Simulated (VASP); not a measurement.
# BaZnCO3F2 (P6_3/m) in VASP: electric field gradients with PBE

Aim: the electric field gradients of BaZnCO3F2 with PBE.

All numbers are computed with VASP 6.6.1; they aren't measurements. Logs are shortened: lines on timing, memory, paths and dates and some standing lists are left out, and cuts for length are marked.

### 1 Starting point

The structure is hexagonal, space group P6_3/m (No. 176). Conventional cell: a = 4.920 Å, b = 4.920 Å, c = 10.134 Å, α = 90.00°, β = 90.00°, γ = 120.00°. Ba (site symmetry -3) has 6 F at 2.88 Å and 6 O at 3.04 Å as nearest neighbours. Around Zn (site symmetry -6) lie 3 O at 2.04 Å and 2 F at 2.05 Å. C (site symmetry -6) is surrounded by 3 O at 1.30 Å. Around O (site symmetry m) lie 1 C at 1.30 Å. F (site symmetry 3) is surrounded by 1 Zn at 2.05 Å.

The cell comes from a database or a generator and needn't be the stable form of this composition.

### 2 Electric field gradients, PBE

The input, INCAR:

```
SYSTEM = BaZnCO3F2
  ALGO = Fast
  EDIFF = 1E-8
  ENCUT = 520
  GGA = PE
  ISIF = 2
  ISMEAR = -1
  LASPH = .True.
  LCHARG = .False.
  LEFG = .True.
  LREAL = Auto
  LWAVE = .False.
  NBANDS = 72
  NELM = 100
  PREC = Accurate
  SIGMA = 0.02
```

The input, KPOINTS:

```
k-points
0
Gamma
  5 5 3
  0 0 0
```

The input, POSCAR:

```
BaZnCO3F2
1.0
    4.9201538465      0.0000000000      0.0000000000
   -2.4600769232      4.2609782216      0.0000000000
    0.0000000000      0.0000000000     10.1336440000
Ba Zn C O F
2 2 2 6 4
Direct
    0.0000000000      0.0000000000      0.0000000000
    0.0000000000      0.0000000000      0.5000000000
    0.3333333333      0.6666666667      0.2500000000
    0.6666666667      0.3333333333      0.7500000000
    0.6666666667      0.3333333333      0.2500000000
    0.3333333333      0.6666666667      0.7500000000
    0.6207090000      0.7238400000      0.7500000000
    0.8968690000      0.6207090000      0.2500000000
    0.1031310000      0.3792910000      0.7500000000
    0.3792910000      0.2761600000      0.2500000000
    0.2761600000      0.8968690000      0.7500000000
    0.7238400000      0.1031310000      0.2500000000
    0.6666666667      0.3333333333      0.9520850000
    0.3333333333      0.6666666667      0.4520850000
    0.6666666667      0.3333333333      0.5479150000
    0.3333333333      0.6666666667      0.0479150000
```

Potentials or basis: VASP PAW PBE potentials, release 64 (Ba_sv, Zn, C, O, F).

Run with:

```bash
$ cat potpaw_PBE.64/Ba_sv/POTCAR potpaw_PBE.64/Zn/POTCAR potpaw_PBE.64/C/POTCAR potpaw_PBE.64/O/POTCAR potpaw_PBE.64/F/POTCAR > POTCAR
$ mpirun -np 1 vasp_std > vasp.out
```

OUTCAR:

```text
SYSTEM = BaZnCO3F2
   EDIFF = 1E-8
   ENCUT = 520
   GGA = PE
   ISIF = 2
   ISMEAR = -1
   LASPH = .True.
   LREAL = Auto
   NELM = 100
   PREC = Accurate

 ion  position               nearest neighbor table
   1  0.000  0.000  0.000-  13 2.88  16 2.88  16 2.88  13 2.88  13 2.88  16 2.88  11 3.04  12 3.04
                             8 3.04   9 3.04   7 3.04  10 3.04   3 3.81   4 3.81   3 3.81   4 3.81
   2  0.000  0.000  0.500-  14 2.88  15 2.88  14 2.88  15 2.88  15 2.88  14 2.88  11 3.04  12 3.04
                             8 3.04   9 3.04   7 3.04  10 3.04   3 3.81   4 3.81   3 3.81   4 3.81
   3  0.333  0.667  0.250-   8 2.04  12 2.04  10 2.04  14 2.05  16 2.05   2 3.81   1 3.81   1 3.81
                             2 3.81   2 3.81   1 3.81
   4  0.667  0.333  0.750-   9 2.04  11 2.04   7 2.04  13 2.05  15 2.05   2 3.81   1 3.81   2 3.81
                             1 3.81   1 3.81   2 3.81
   5  0.667  0.333  0.250-  12 1.30   8 1.30  10 1.30
   6  0.333  0.667  0.750-  11 1.30   9 1.30   7 1.30
   7  0.621  0.724  0.750-   6 1.30   4 2.04   1 3.04   2 3.04
   8  0.897  0.621  0.250-   5 1.30   3 2.04   1 3.04   2 3.04
   9  0.103  0.379  0.750-   6 1.30   4 2.04   1 3.04   2 3.04
  10  0.379  0.276  0.250-   5 1.30   3 2.04   1 3.04   2 3.04
  11  0.276  0.897  0.750-   6 1.30   4 2.04   1 3.04   2 3.04
  12  0.724  0.103  0.250-   5 1.30   3 2.04   1 3.04   2 3.04
  13  0.667  0.333  0.952-   4 2.05   1 2.88   1 2.88   1 2.88
  14  0.333  0.667  0.452-   3 2.05   2 2.88   2 2.88   2 2.88
  15  0.667  0.333  0.548-   4 2.05   2 2.88   2 2.88   2 2.88
  16  0.333  0.667  0.048-   3 2.05   1 2.88   1 2.88   1 2.88

  LATTYP: Found a hexagonal cell.
 ALAT       =     4.9201538465
 C/A-ratio  =     2.0596193363

  Lattice vectors:

 A1 = (   4.9201538465,   0.0000000000,   0.0000000000)
 A2 = (  -2.4600769232,   4.2609782216,   0.0000000000)
 A3 = (   0.0000000000,   0.0000000000,  10.1336440000)

Analysis of symmetry for initial positions (statically):
=====================================================================
 Subroutine PRICEL returns:
 Original cell was already a primitive cell.

 Routine SETGRP: Setting up the symmetry group for a
 hexagonal supercell.

 Subroutine GETGRP returns: Found 12 space group operations
 (whereof  6 operations were pure point group operations)
 out of a pool of 24 trial point group operations.

[... 920 lines left out ...]
  Direction    XX          YY          ZZ          XY          YZ          ZX
  --------------------------------------------------------------------------------------
  -------------------------------------------------------------------------------------
  Total       -0.0267015     -0.0267015      0.0165767      0.0000005     -0.0000000     -0.0000000
  in kB       -0.2013691     -0.2013691      0.1250131      0.0000037     -0.0000000     -0.0000000
  external PRESSURE =      -0.0925751 kB  Pullay stress =       0.0000000 kB

 VOLUME and BASIS-vectors are now :
 -----------------------------------------------------------------------------
  energy-cutoff  :      520.00
  volume of cell :      212.45
      direct lattice vectors                 reciprocal lattice vectors
     4.920153846  0.000000000  0.000000000     0.203245677  0.117343946  0.000000000
    -2.460076923  4.260978222  0.000000000     0.000000000  0.234687893  0.000000000
     0.000000000  0.000000000 10.133644000     0.000000000  0.000000000  0.098681185

 POSITION                                       TOTAL-FORCE (eV/Angst)
 -----------------------------------------------------------------------------------
      0.00000      0.00000      0.00000         0.000000      0.000000     -0.000000
      0.00000      0.00000      5.06682         0.000000      0.000000     -0.000000
     -0.00000      2.84065      2.53341         0.000000      0.000000     -0.000000
      2.46008      1.42033      7.60023         0.000000      0.000000     -0.000000
      2.46008      1.42033      2.53341         0.000000      0.000000     -0.000000
     -0.00000      2.84065      7.60023         0.000000      0.000000     -0.000000
[... 8 lines left out ...]
      2.46008      1.42033      5.55238         0.000000      0.000000      0.000895
     -0.00000      2.84065      0.48555         0.000000      0.000000      0.000895
 -----------------------------------------------------------------------------------
    total drift:                                0.000000     -0.000000     -0.000000

  FREE ENERGIE OF THE ION-ELECTRON SYSTEM (eV)
  ---------------------------------------------------
  free  energy   TOTEN  =       -98.8436729860 eV

  energy  without entropy=      -98.8436729860  energy(sigma->0) =      -98.84367299

 Electric field gradients (V/A^2)
---------------------------------------------------------------------
 ion       V_xx      V_yy      V_zz      V_xy      V_xz      V_yz
---------------------------------------------------------------------
   1     -23.421   -23.421    46.842    -0.000     0.000    -0.000
   2     -23.421   -23.421    46.842    -0.000    -0.000     0.000
   3       8.114     8.114   -16.228     0.000     0.000    -0.000
   4       8.114     8.114   -16.228     0.000     0.000    -0.000
   5     -17.262   -17.262    34.525     0.000     0.000    -0.000
   6     -17.262   -17.262    34.525     0.000     0.000    -0.000
[... 8 lines left out ...]
  15     -24.902   -24.901    49.803     0.001    -0.000     0.000
  16     -24.902   -24.901    49.803     0.001     0.000    -0.000
---------------------------------------------------------------------

 Electric field gradients after diagonalization (V/A^2)
 (convention: |V_zz| > |V_xx| > |V_yy|)
----------------------------------------------------------------------
 ion       V_xx      V_yy      V_zz     asymmetry (V_yy - V_xx)/ V_zz
----------------------------------------------------------------------
   1     -23.421   -23.421    46.842       0.000
   2     -23.421   -23.421    46.842       0.000
   3       8.115     8.114   -16.228       0.000
   4       8.115     8.114   -16.228       0.000
   5     -17.262   -17.262    34.525       0.000
   6     -17.262   -17.262    34.525       0.000
[... 8 lines left out ...]
  15     -24.903   -24.900    49.803       0.000
  16     -24.903   -24.900    49.803       0.000
----------------------------------------------------------------------

           NMR quadrupolar parameters

 Cq : quadrupolar parameter    Cq=e*Q*V_zz/h
 eta: asymmetry parameters     (V_yy - V_xx)/ V_zz
 Q  : nuclear electric quadrupole moment in mb (millibarn)
----------------------------------------------------------------------
 ion       Cq(MHz)       eta       Q (mb)
----------------------------------------------------------------------
   1       0.113       0.000       1.000
   2       0.113       0.000       1.000
   3      -0.039       0.000       1.000
   4      -0.039       0.000       1.000
   5       0.083       0.000       1.000
   6       0.083       0.000       1.000
[... 8 lines left out ...]
  15       0.120       0.000       1.000
  16       0.120       0.000       1.000
----------------------------------------------------------------------
```

OSZICAR:

```text
N       E                     dE             d eps       ncg     rms          rms(c)
DAV:   1     0.139432727211E+04    0.13943E+04   -0.56201E+04  1440   0.177E+03
DAV:   2     0.836815088195E+02   -0.13106E+04   -0.12423E+04  1608   0.472E+02
DAV:   3    -0.985832951863E+02   -0.18226E+03   -0.17950E+03  1520   0.188E+02
[... 21 lines left out ...]
RMM:  25    -0.988436726612E+02   -0.19846E-06   -0.10733E-06  2226   0.241E-03    0.647E-04
RMM:  26    -0.988436727562E+02   -0.95039E-07   -0.65919E-07  1950   0.155E-03    0.837E-04
RMM:  27    -0.988436728015E+02   -0.45262E-07   -0.23984E-07  1775   0.107E-03    0.949E-04
RMM:  28    -0.988436728574E+02   -0.55847E-07   -0.17319E-07  1735   0.882E-04    0.117E-03
RMM:  29    -0.988436729897E+02   -0.13233E-06   -0.14136E-07  1844   0.125E-03    0.200E-03
RMM:  30    -0.988436729860E+02    0.36416E-08   -0.47041E-08  1333   0.477E-04
   1 F= -.98843673E+02 E0= -.98843673E+02  d E =-.323117E-12
```

stdout:

```text
POSCAR found type information on POSCAR BaZnC O F
 POSCAR found :  5 types and      16 ions
 scaLAPACK will be used
 LDA part: xc-table for (Slater+PW92), standard interpolation
 POSCAR, INCAR and KPOINTS ok, starting setup
 FFT: planning ... GRIDC
 FFT: planning ... GRID_SOFT
 FFT: planning ... GRID
 WAVECAR not read
 entering main loop
[... 12 lines left out ...]
WARNING in EDDRMM: call to ZHEGV failed, returncode =   8  4     61
 num prob  num prob WARNING in EDDRMM: call to ZHEGV failed, returncode =   8  4     54
WARNING in EDDRMM: call to ZHEGV failed, returncode =   8  4     62
WARNING in EDDRMM: call to ZHEGV failed, returncode =   8  4     60
 num prob WARNING in EDDRMM: call to ZHEGV failed, returncode =   6  3     68
 num prob  num prob  num prob  num prob  num prob  num prob  num prob  num prob  num prob  num prob  num prob  num prob RMM:  30    -0.988436729860E+02    0.36416E-08   -0.47041E-08  1333   0.477E-04
ion   1

ion   2

ion   3
[... 23 lines left out ...]
ion  15

ion  16
```

Run time: 6.4 min. Hardware: 1 thread of AMD EPYC 9R45 (Zen 5), shared host; peak memory 0.4 GiB.

Results:

```
Free energy            : -98.8437 eV
Pressure               : 0.0 GPa
Largest force          : 0.016 eV/Å
Band gap on the k mesh : 4.77 eV, indirect (least direct gap 4.82 eV)
```

Forces on the atoms (eV/Å):
```
Ba   0.000  0.000  0.000
Ba   0.000  0.000  0.000
Zn   0.000  0.000  0.000
Zn   0.000  0.000  0.000
C    0.000  0.000  0.000
C    0.000  0.000  0.000
O    0.016 -0.002  0.000
O    0.010  0.012  0.000
O   -0.010 -0.012  0.000
O   -0.016  0.002  0.000
O   -0.006  0.015  0.000
O    0.006 -0.015  0.000
F    0.000  0.000 -0.001
F    0.000  0.000 -0.001
F    0.000  0.000  0.001
F    0.000  0.000  0.001
```

Electric field gradients, principal values (V/Å²):
```tsv
atom	Vxx	Vyy	Vzz
1 Ba	-23.421	-23.421	46.842
2 Ba	-23.421	-23.421	46.842
3 Zn	8.114	8.115	-16.228
4 Zn	8.114	8.115	-16.228
5 C	-17.262	-17.262	34.525
6 C	-17.262	-17.262	34.525
7 O	-25.678	-89.227	114.905
8 O	-25.678	-89.228	114.906
9 O	-25.678	-89.228	114.906
10 O	-25.678	-89.227	114.905
11 O	-25.681	-89.223	114.904
12 O	-25.681	-89.223	114.904
13 F	-24.900	-24.903	49.803
14 F	-24.900	-24.903	49.803
15 F	-24.900	-24.903	49.803
16 F	-24.900	-24.903	49.803
```

Caveat: spin-orbit coupling is left out, which moves the levels of the heavy elements; an odd mesh through Γ misses points on the zone boundary, where band edges often lie.
